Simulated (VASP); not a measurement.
# A slab model of a single sheet of TiBr2, part 3 of 3

Wanted: how a single sheet of TiBr2 relaxes, and what it costs to take an electron out.

VASP 6.6.1; PBEsol, no spin polarisation; plane waves and PAW (Br, Ti).

So far. Step 2 (Surface relaxation): The run ended after 5 ionic steps, 0.016 eV below its first step, once the forces on the free atoms met EDIFFG = -0.03. Step 3 (Potential and states of the slab): The vacuum level lies 3.72 eV above the Fermi level at the upper face; both faces agree, as the slab has next to no dipole.

## Step 4: Tunnelling image, filled states within 1 eV

A partial density over this window, at constant height above the top atom, is the Tersoff-Hamann picture of a tunnelling image.

INCAR

```
SYSTEM = TiBr2
PREC = Normal
ENCUT = 300
EDIFF = 1E-05
NELM = 120
ISMEAR = 0
SIGMA = 0.05
LREAL = .FALSE.
ALGO = Fast
GGA = PS
NBANDS = 22
LASPH = .TRUE.
LWAVE = .FALSE.
LCHARG = .FALSE.
ISTART = 1
LPARD = .TRUE.
NBMOD = -3
EINT = -1 0
LSEPB = .FALSE.
LSEPK = .FALSE.
```

POSCAR

```
TiBr2
1.0
    3.6290000000      0.0000000000      0.0000000000
   -1.8145000000      3.1428061900      0.0000000000
    0.0000000000      0.0000000000     18.2460000000
Br Ti
2 1
Direct
    0.3333333330      0.6666666670      0.5863281032
    0.6666666670      0.3333333330      0.4136718968
    0.0000000000      0.0000000000      0.5000000000
```

KPOINTS

```
Automatic mesh
0
Gamma
9 9 1
0 0 0
```

PAW data sets: Br and Ti (PBE family, release 64).

The WAVECAR or CHGCAR of an earlier step is read.

Command:

```
$ mpirun -np 2 vasp_std
```

Output:

```text
[banner, memory and clock lines left out]
running    2 mpi-ranks, on    1 nodes
 distrk:  each k-point on    2 cores,    1 groups
 distr:  one band on    1 cores,    2 groups

 POSCAR found type information on POSCAR BrTi
 POSCAR found :  2 types and       3 ions
|                                                                             |
|               ----> ADVICE to this user running VASP <----                  |
|                                                                             |
|     You enforced a specific xc type in the INCAR file but a different       |
|     [... a line on the potential file left out ...]
|     I HOPE YOU KNOW WHAT YOU ARE DOING!                                     |
|                                                                             |

 LDA part: xc-table for (Slater+PW92), standard interpolation
 found WAVECAR, reading the header
 POSCAR, INCAR and KPOINTS ok, starting setup
 FFT: planning ... GRIDC
 FFT: planning ... GRID_SOFT
 FFT: planning ... GRID
 reading WAVECAR
 the WAVECAR file was read successfully
Calculating partial charge density.
NDMOD =  -3
Energy range w.r.t. Fermi energy from INCAR:   -1.000   0.000
Efermi =   -1.059
No KPOINTS given: use all of them.

*****************************************************
* Parameters from pardens
*****************************************************

NBMOD is set to  -3
Selected energy range (EINT)   -2.0589  -1.0589
Selected all k-points to calculate charge density.
k-point no.    1; bands inside the range    3
   9  10  11
k-point no.    2; bands inside the range    1
   9
k-point no.    3; bands inside the range    1
   9
k-point no.    4; bands inside the range    1
   9
k-point no.    5; bands inside the range    1
   9
k-point no.    6; bands inside the range    2
   9  10
k-point no.    7; bands inside the range    1
   9
k-point no.    8; bands inside the range    1
   9
k-point no.    9; bands inside the range    1
   9
k-point no.   10; bands inside the range    0

k-point no.   11; bands inside the range    1
   9
k-point no.   12; bands inside the range    0

Finished calculating partial charge density.
VASP will stop now.
```

The job ended after 1.2 s (2 MPI ranks of AMD EPYC 7R43, shared host; 1.5 s of CPU time).

Parts of OUTCAR (step 4):

```text
The static configuration has the point symmetry D_3d.

 Found     12 irreducible k-points:

   NELECT =      18.0000    total number of electrons

[... 8 parts as in an earlier step ...]
```

Local density of states in the window along a and b. Constant height, 2.5 Å above the top atom.

Ten even steps from '0' (0.57 × 1e-4 e/Å³) to '9' (2.54 × 1e-4 e/Å³), each cell a mean:
```
00000112233444555444332211100000
00001122344555665554433211100000
00112234456667776655433221100000
01122345567788877665443211100000
11233456778899887765433211100001
22344567889999987765432211100011
23445678999999987654432211111112
33456788999999877654322111111122
34566789999998776543322111111223
44567788888887665433221111111223
44566778887776554332211111112233
44556666666655433222111111112233
34455555555444332221111111112233
33444444443333222111111111112223
23333333332222211111111111111222
22222222222111111111111111111112
11111111111111111111111111111111
11111111111111111111111111111111
00000000001111112222211111110000
00000000011112222222222111100000
00000000111222333333222211100000
00000001122233334433332211100000
```
Columns: along a (fractional) from 0 to 0.969; rows upwards: along b (fractional) from 0 to 0.969.

Partial charge density in the ca plane at fractional y = 0.000, with atoms of Ti within 0.2 Å of it. It is the smooth field of the valence electrons, not physical close to the nuclei.

Values in Å⁻³, 5 rows by 16 columns, each cell a mean:
```
0.00 0.00 0.00 0.00 0.00 0.00 0.02 0.24 0.32 0.03 0.00 0.00 0.00 0.00 0.00 0.00
0.00 0.00 0.00 0.00 0.00 0.00 0.01 0.03 0.04 0.01 0.00 0.00 0.00 0.00 0.00 0.00
0.00 0.00 0.00 0.00 0.00 0.00 0.00 0.02 0.02 0.01 0.00 0.00 0.00 0.00 0.00 0.00
0.00 0.00 0.00 0.00 0.00 0.00 0.01 0.06 0.08 0.01 0.00 0.00 0.00 0.00 0.00 0.00
0.00 0.00 0.00 0.00 0.00 0.00 0.02 0.32 0.44 0.03 0.00 0.00 0.00 0.00 0.00 0.00
```
Columns run along c (18.2 Å), rows up along a (3.6 Å). Atoms in or near the plane, at fractional coordinates: Ti at (0.50, 0.00).

Shared out to the nearest atoms, the partial charge density (by size) has 80 % on Ti; its largest share on one atom is 80 % (Ti3), and it takes 2 of the 3 atoms to pass 80 %.

Between its 5th and 95th percentile the partial density varies by a factor of 3.5, which sets the contrast of the image.

## Step 5: Tunnelling image, empty states within 1 eV

A partial density over this window, at constant height above the top atom, is the Tersoff-Hamann picture of a tunnelling image.

Edit INCAR of step 4 so:

```diff
@@ -17,3 +17,3 @@
 NBMOD = -3
-EINT = -1 0
+EINT = 0 1
 LSEPB = .FALSE.
```

POSCAR is that of step 4.

KPOINTS is that of step 4.

The run starts from files that an earlier step left in the folder.

Command:

```
$ mpirun -np 2 vasp_std
```

Output:

```text
 LDA part: xc-table for (Slater+PW92), standard interpolation
 found WAVECAR, reading the header
 POSCAR, INCAR and KPOINTS ok, starting setup
 FFT: planning ... GRIDC
 FFT: planning ... GRID_SOFT
 FFT: planning ... GRID
 reading WAVECAR
 the WAVECAR file was read successfully
Calculating partial charge density.
NDMOD =  -3
Energy range w.r.t. Fermi energy from INCAR:    0.000   1.000
Efermi =   -1.059
No KPOINTS given: use all of them.

NBMOD is set to  -3
Selected energy range (EINT)   -1.0589  -0.0589
Selected all k-points to calculate charge density.
k-point no.    1; bands inside the range    0

k-point no.    2; bands inside the range    2
  10  11
k-point no.    3; bands inside the range    2
  10  11
k-point no.    4; bands inside the range    2
  10  11
k-point no.    5; bands inside the range    2
  10  11
k-point no.    6; bands inside the range    1
  11
k-point no.    7; bands inside the range    2
  10  11
k-point no.    8; bands inside the range    2
  10  11
k-point no.    9; bands inside the range    2
  10  11
k-point no.   10; bands inside the range    3
   9  10  11
k-point no.   11; bands inside the range    2
  10  11
k-point no.   12; bands inside the range    3
   9  10  11
Finished calculating partial charge density.
VASP will stop now.

[... 3 parts as in an earlier step ...]
```

Wall time 1.2 s (2 MPI ranks).

OUTCAR, selected parts (step 5):

```text
   NELECT =      18.0000    total number of electrons

[... 8 parts as in an earlier step ...]

[... 2 further parts left out ...]
```

Local density of states in the window along a and b. Constant height, 2.5 Å above the top atom.

Ten even steps from '_' (1.84 × 1e-4 e/Å³) to '@' (4.81 × 1e-4 e/Å³), each cell a mean:
```
__________....::::----======++++++++======----::::....__________
______......::----====++++++******++++++==----::::....__________
____....::::--==++++****########******++====--::::....__________
__....::----==++****####%%%%%%######**++++==--::::....__________
..::::--==++++**##%%%%%%@@@@%%%%%%##**++====--::::....________..
::::--==++****##%%%%@@@@@@@@@@%%%%##**++==----::......______....
::--==++****##%%@@@@@@@@@@@@@@%%##****++==--::::..............::
--====++**##%%%%@@@@@@@@@@@@%%####**++==----::..............::::
--==++**####%%@@@@@@@@@@@@%%####**++==----::::..............::--
====++**####%%%%%%@@%%%%%%##****++==----::::..............::::--
====++****####%%%%%%%%####**++++==----::::......__........::::--
====++++****######******++++====--::::......________......::----
--====++++++******++++++====----::::......__________......::::--
----==================------::::......______________......::::--
::--------------------::::::........________________......::::::
::::::::::::::::::::::............________________............::
................................__________________..............
................................................................
____________________..................................__________
__________________..........::::::::::::::::..........__________
________________......::::::::----------::::::::......__________
____________......::::::------======--------::::......__________
```
Columns: along a (fractional) from 0 to 0.969; rows upwards: along b (fractional) from 0 to 0.969.

Partial charge density in the ca plane at fractional y = 0.000, with atoms of Ti within 0.2 Å of it. It is the smooth field of the valence electrons, not physical close to the nuclei.

Ten steps, logarithmic in the rise over the least value, from '0' (0.0 Å⁻³) to '9' (2.0 Å⁻³), each cell a mean:
```
00000000000000000014799852100000000000000000
00000000000000000012367521000000000000000000
00000000000000000001234210000000000000000000
00000000000000000000011100000000000000000000
00000000000000000000122100000000000000000000
00000000000000000001255311000000000000000000
00000000000000000013578642000000000000000000
00000000000000000024799863100000000000000000
```
Columns run along c (18.2 Å), rows up along a (3.6 Å). Atoms in or near the plane, at fractional coordinates: Ti at (0.50, 0.00).

Shared out to the nearest atoms, the partial charge density has 89 % on Ti; its largest share on one atom is 89 % (Ti3), so it takes 1 of the 3 atoms to pass 80 %.

Between its 5th and 95th percentile the partial density varies by a factor of 2.2, which sets the contrast of the image.

## Step 6: Putting the energies together

This step: slab, PBEsol; plane waves and PAW (VASP 6.6.1).

This step runs nothing: it gathers the runs above.

## Step 7: What came out

```
work function of the clean slab : 3.72 eV
```

**Reading.** The work function is 3.72 eV at both faces. The atom that ends on top (Br) moved inwards by 0.05 Å, counted from the mean of all atoms. The cell in the plane was kept as given and was not relaxed here.

[Lines on the potential files, build, host, timing and source positions are cut from VASP's logs without a mark.]

[Logs are printed without paths, hosts, clocks, repeated set-up lines and the standing remarks that a program may print on its own settings, such as how far it seeks lower states.]

[Hosts, paths, dates, database ids (printed as entryN), source tags and the programs' standing remarks are cut or masked in the printed files.]

[Runs that stopped without an error message from VASP are left out.]

[In band tables of VASP the shares of atoms and orbitals are scaled to a sum of 1 inside the atoms' spheres.]
